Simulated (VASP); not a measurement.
# Interstitial B in a supercell of Ta2N, part 2 of 2

Aim: the formation energy and local structure of interstitial B in Ta2N. The start is a computed cell from the Materials Project.

VASP 6.6.1, plane waves and PAW; the level of theory is named at each step.

So far. Step 6 (Reference Ta): The run ended after 3 ionic steps, 0.000 eV below its first step, once forces and stress met EDIFFG = -0.02. Step 6 (Reference Ta): Energy at zero smearing: -11.86709 eV.

## (7) The defect cell

This step: PBE; plane waves and PAW (Ta, N, B) (VASP 6.6.1).

System of this step: Ta24BN12. The cell holds 37 atoms: 24 Ta, 12 N and 1 B. Its edges and angles: a = 7.241 Å, b = 7.241 Å, c = 17.245 Å, α = 124.1°, β = 124.1°, γ = 96.3°. It derives from Ta2N. Nearest the centre at fractional (0.250, 0.250, 0.000): B37 at 0.00 Å, Ta11 at 2.15 Å, Ta24 at 2.15 Å, Ta13 at 2.15 Å, Ta10 at 2.15 Å, Ta1 at 2.15 Å, Ta22 at 2.15 Å, N25 at 2.42 Å.

The host is treated as a metal, since its gap is under 0.3 eV or closed. The run keeps 4 symmetry operations, which cuts the number of k-points but bars distortions that break them. The atoms relax at the host's fixed cell.

The input, INCAR:

```
SYSTEM = Ta24BN12
PREC = Normal
ENCUT = 400
EDIFF = 1E-05
NELM = 120
ISMEAR = 1
SIGMA = 0.2
LREAL = Auto
ALGO = Fast
GGA = PE
NBANDS = 120
LASPH = .TRUE.
LORBIT = 11
LWAVE = .FALSE.
LCHARG = .TRUE.
KPAR = 4
IBRION = 2
NSW = 50
ISIF = 2
EDIFFG = -0.03
POTIM = 0.4
MAXMIX = 40
ISYM = 2
```

The input, POSCAR:

```
Ta24BN12
1.0
   -4.6697912147      2.6961052148      4.8321677072
    4.6697912147     -2.6961052148      4.8321677072
    4.6697912145      8.0883156444    -14.4965031216
Ta N B
24 12 1
Direct
    0.4606602900      0.2939936200      0.1666666700
    0.9606602900      0.7939936200      0.1666666700
    0.9606602900      0.2939936200      0.3333333300
    0.4606602900      0.7939936200      0.3333333300
    0.4606602900      0.2939936200      0.5000000000
    0.9606602900      0.7939936200      0.5000000000
    0.9606602900      0.2939936200      0.6666666700
    0.4606602900      0.7939936200      0.6666666700
    0.4606602900      0.2939936200      0.8333333300
    0.9606602900      0.7939936200      0.8333333300
    0.9606602900      0.2939936200      0.0000000000
    0.4606602900      0.7939936200      0.0000000000
    0.5393397100      0.7060063800      0.1666666700
    0.0393397100      0.2060063800      0.1666666700
    0.0393397100      0.7060063800      0.3333333300
    0.5393397100      0.2060063800      0.3333333300
    0.5393397100      0.7060063800      0.5000000000
    0.0393397100      0.2060063800      0.5000000000
    0.0393397100      0.7060063800      0.6666666700
    0.5393397100      0.2060063800      0.6666666700
    0.5393397100      0.7060063800      0.8333333300
    0.0393397100      0.2060063800      0.8333333300
    0.0393397100      0.7060063800      0.0000000000
    0.5393397100      0.2060063800      0.0000000000
    0.0000000000      0.0000000000      0.0000000000
    0.5000000000      0.5000000000      0.0000000000
    0.5000000000      0.0000000000      0.1666666700
    0.0000000000      0.5000000000      0.1666666700
    0.0000000000      0.0000000000      0.3333333300
    0.5000000000      0.5000000000      0.3333333300
    0.5000000000      0.0000000000      0.5000000000
    0.0000000000      0.5000000000      0.5000000000
    0.0000000000      0.0000000000      0.6666666700
    0.5000000000      0.5000000000      0.6666666700
    0.5000000000      0.0000000000      0.8333333300
    0.0000000000      0.5000000000      0.8333333300
    0.2500000000      0.2500000000      0.0000000000
```

The input, KPOINTS:

```
Automatic mesh
0
Gamma
5 5 5
0 0 0
```

Potentials, in the order of the species: Ta, N and B (PBE family, release 64).

Launch:

```sh
$ mpirun -np 4 vasp_std
```

Elapsed: 46 min, on 4 MPI ranks of Intel Xeon Platinum 8259CL at 2.50GHz (Skylake/Cascade Lake), shared host; peak memory 4.3 GiB; 3.1 h of CPU time.

The run keeps the 4 symmetry operations of its start, so it cannot find a distortion of lower symmetry.

The steps of the relaxation:

| step | energy less that of the first step (eV) | largest force (eV/Å) |
| --- | --- | --- |
| 1 | 0.0000 | 1.8834 |
| 2 | -0.2826 | 0.6977 |
| 3 | -0.3028 | 0.4311 |
| 4 | -0.3644 | 0.3037 |
| 5 | -0.3783 | 0.3168 |
| 6 | -0.4016 | 0.0766 |
| 7 | -0.4031 | 0.0899 |
| 8 | -0.4065 | 0.0374 |
| 9 | -0.4067 | 0.0529 |
| 10 | -0.4073 | 0.0156 |

The atoms that moved most (Å):

```
atom      dx      dy      dz  length
 N25  -0.007   0.004  -0.159   0.159
 N26   0.007  -0.004   0.159   0.159
Ta11  -0.011   0.006  -0.047   0.049
Ta24   0.011  -0.006   0.047   0.049
Ta10  -0.001  -0.018  -0.042   0.046
Ta13   0.001   0.018   0.042   0.046
 Ta1   0.015   0.010  -0.042   0.046
Ta22  -0.015  -0.010   0.042   0.046
```

The relaxed structure:

```xyz
37
Lattice="-4.6698 2.6961 4.8322 4.6698 -2.6961 4.8322 4.6698 8.0883 -14.4965" Properties=species:S:1:pos:R:3 pbc="T T T"
Ta    0.0153    1.8078    1.1883
Ta   -0.0029    1.8213    6.0859
Ta   -1.5508    4.4967    1.2371
Ta    3.1156    1.8151    1.2457
Ta    1.5568    4.5011   -3.5977
Ta    1.5501    4.4896    1.2345
Ta    0.0001    7.1830   -3.5951
Ta    4.6557    4.4826   -3.5864
Ta    3.0910    7.1801   -8.4106
Ta    3.1119    7.1712   -3.6439
Ta   -3.1241    1.8037    6.0153
Ta    1.5556   -0.8981    6.0928
Ta    1.5579    0.9171    3.6439
Ta    1.5788    0.9082   -1.2537
Ta    4.6839    0.9096   -1.2457
Ta   -0.0001    3.6014   -1.2371
Ta    3.1197    3.5987   -1.2345
Ta    3.1130    3.5872   -6.0666
Ta    6.2240    3.5772   -6.0779
Ta    1.5508    6.2877   -6.0693
Ta    4.6727    6.2670   -6.0859
Ta    4.6545    6.2805  -10.8526
Ta    3.1142   -1.7980    3.5716
Ta   -1.5457    0.8924    3.6491
N    -0.0072    0.0042   -0.1591
N     0.0072   -0.0042    4.9913
N    -1.5551    2.6987    0.0000
N     3.1307    0.0303    0.0000
N     1.5611    2.7164   -4.8078
N     1.5720    2.7101   -0.0244
N    -0.0086    5.3774   -4.8322
N     4.6784    2.7110   -4.8322
N     3.0978    5.3782   -9.6399
N     3.1087    5.3719   -4.8566
N     1.5391    8.0580   -9.6643
N     6.2249    5.3897   -9.6643
B     0.0000    0.0000    2.4161
```

Numbers from this step:

| Quantity | Value |
| --- | --- |
| electronic cycles | 79 |
| electrons | 183 |
| free energy (TOTEN) | -420.0041 eV |
| energy at zero smearing | -420.0064 eV |
| Fermi energy | 7.909 eV |

Valence density in the ab plane at fractional z = 0.000, through the centre, with atoms of Ta and N and B within 0.45 Å of it. It is the smooth field of the valence electrons, not physical close to the nuclei.

Ten steps, logarithmic in the rise over the least value, from '_' (0.2 e/Å³) to '@' (3.6 e/Å³), each cell a mean:
```
@@%%++::....::::::----------::::--**%%@@
%%**==::....::----====------::::::++##%%
**++--......::--====--==--::::....--++**
======::....::======--==--::..____..--==
======--::::--========--::..______..::==
======--::::::========--::______..::--==
--====--......::==++++==--..__..::--====
====--::......::==**####++--..::::----==
------::......--**%%@@@@##==::::::------
--::::::::::::==##@@@@@@##==::::::------
--::::::::::::--**%%@@%%**--::::::::----
----------==----==**##**==::....::------
========++++++==--======--::....::====--
--==++++******++==========--::::--======
====++****++**++++==========::::--======
====++****++**++++======++==::::--======
==--==++++**++======--======::..::--====
++==--========----====----::......::==++
%%**==--------::::--------::::..::==**%%
@@%%++--::::::::::::------::::::--++%%@@
```
Columns run along a (7.2 Å), rows up along b (7.2 Å). Atoms in or near the plane, at fractional coordinates: Ta at (0.96, 0.29), Ta at (0.46, 0.80), Ta at (0.04, 0.70), Ta at (0.54, 0.21), N at (0.98, 0.98), N at (0.52, 0.52), B at (0.25, 0.25).

The run ended after 10 ionic steps, 0.407 eV below its first step, once the forces on the free atoms met EDIFFG = -0.03.

B hardly moves from its start, within the 4 symmetry operations kept, and its nearest atoms are 6 Ta at 2.17 to 2.19 Å.

## (8) Formation energies

This step: point defect, PBE; plane waves and PAW (VASP 6.6.1).

No new run; the numbers come from the runs before.

Numbers from this step:

```yaml
formation_energy_of_the_neutral_defect: 0.8189 eV
host_formation_enthalpy: -0.8212 eV/atom
```

Formation energy:

| formation energy (eV) | largest move (Å) |
| --- | --- |
| 0.8189 | 0.1593 |

E_f is E(defect cell) less E(perfect cell), corrected for the atoms exchanged with their references.

References, in eV an atom: B -6.705 (crystal R-3m), N -8.312 (N2 molecule) and Ta -11.867 (crystal Im-3m). They were run at the supercell's cutoff and functional, without U, and count both elements from their own phases.

## (9) Defect, other settings

This step: PBE; plane waves and PAW (Ta, N, B) (VASP 6.6.1).

The run is repeated with some settings moved, to see what they change.

The input, INCAR:

```
SYSTEM = Ta24BN12
PREC = Normal
ENCUT = 400
EDIFF = 1E-05
NELM = 120
ISMEAR = -5
SIGMA = 0.01
LREAL = Auto
ALGO = Fast
GGA = PE
NBANDS = 120
LASPH = .TRUE.
LORBIT = 11
LWAVE = .FALSE.
LCHARG = .FALSE.
KPAR = 4
ISYM = 0
```

The input, POSCAR:

```
Ta24BN12
1.0
   -4.6697912147      2.6961052148      4.8321677072
    4.6697912147     -2.6961052148      4.8321677072
    4.6697912145      8.0883156444    -14.4965031216
Ta N B
24 12 1
Direct
    0.4582157504      0.2930448638      0.1684487137
    0.9674931598      0.7981456941      0.1687303528
    0.9619427179      0.2959064012      0.3339441044
    0.4655055457      0.7975928617      0.3351002285
    0.4624750163      0.2951330425      0.5007124043
    0.9603378035      0.7929958298      0.4992875957
    0.9601103946      0.2940740780      0.6660558956
    0.4602048502      0.7922921663      0.6648997715
    0.4613021113      0.2919546456      0.8312696472
    0.9528696194      0.7876987328      0.8315512863
    0.9569222735      0.2879161298      0.0000000000
    0.4638735013      0.7970018323      0.0000000000
    0.5471303806      0.7123012672      0.1684487137
    0.0386978887      0.2080453544      0.1687303528
    0.0397951498      0.7077078337      0.3351002285
    0.5398896054      0.2059259220      0.3339441044
    0.5396621965      0.7070041702      0.5007124043
    0.0375249837      0.2048669575      0.4992875957
    0.0344944543      0.7024071383      0.6648997715
    0.5380572821      0.2040935988      0.6660558956
    0.5325068402      0.7018543059      0.8312696472
    0.0417842496      0.2069551362      0.8315512863
    0.0361264987      0.7029981677      0.0000000000
    0.5430777265      0.2120838702      0.0000000000
    0.9843107490      0.9827675537      0.0000000000
    0.5156892510      0.5172324463      0.0000000000
    0.5004720786      0.0004720786      0.1669813891
    0.0056149697      0.5056149697      0.1704099831
    0.0062945260      0.0051297517      0.3354576234
    0.5000783542      0.5012431286      0.3354576234
    0.4972443255      0.9972443255      0.4981628837
    0.0027556745      0.5027556745      0.5018371163
    0.9999216458      0.9987568714      0.6645423766
    0.4937054740      0.4948702483      0.6645423766
    0.4943850303      0.9943850303      0.8295900169
    0.9995279214      0.4995279214      0.8330186109
    0.2500000000      0.2500000000      0.0000000000
```

The input, KPOINTS:

```
Automatic mesh
0
Monkhorst-Pack
5 5 5
0 0 0
```

Launch:

```sh
$ mpirun -np 4 vasp_std
```

It took 16 min on 4 MPI ranks; peak memory 5.7 GiB.

The run was stopped at its time limit, so it gives no result of its own.

## (10) What came out

```
formation energy at charge 0 : 0.819 eV
host formation enthalpy      : -0.821 eV/atom
```

What this shows: Interstitial B costs 0.82 eV at the one site run, which need not be the lowest, with every exchanged atom at the energy of its element. B hardly moves from its start, within the 4 symmetry operations kept, and its nearest atoms are 6 Ta at 2.17 to 2.19 Å. With metallic smearing the value can move by tenths of an eV with the k mesh. The supercell of 36 atoms is small, so interactions between images remain.

[Lines on the potential files, build, host, timing and source positions are cut from VASP's logs without a mark.]

[Logs are printed without paths, hosts, clocks, repeated set-up lines and the standing remarks that a program may print on its own settings, such as how far it seeks lower states.]

[Hosts, paths, dates, database ids (printed as entryN), source tags and the programs' standing remarks are cut or masked in the printed files.]

[In band tables of VASP the shares of atoms and orbitals are scaled to a sum of 1 inside the atoms' spheres.]

[Runs that stopped without an error message from VASP are left out.]
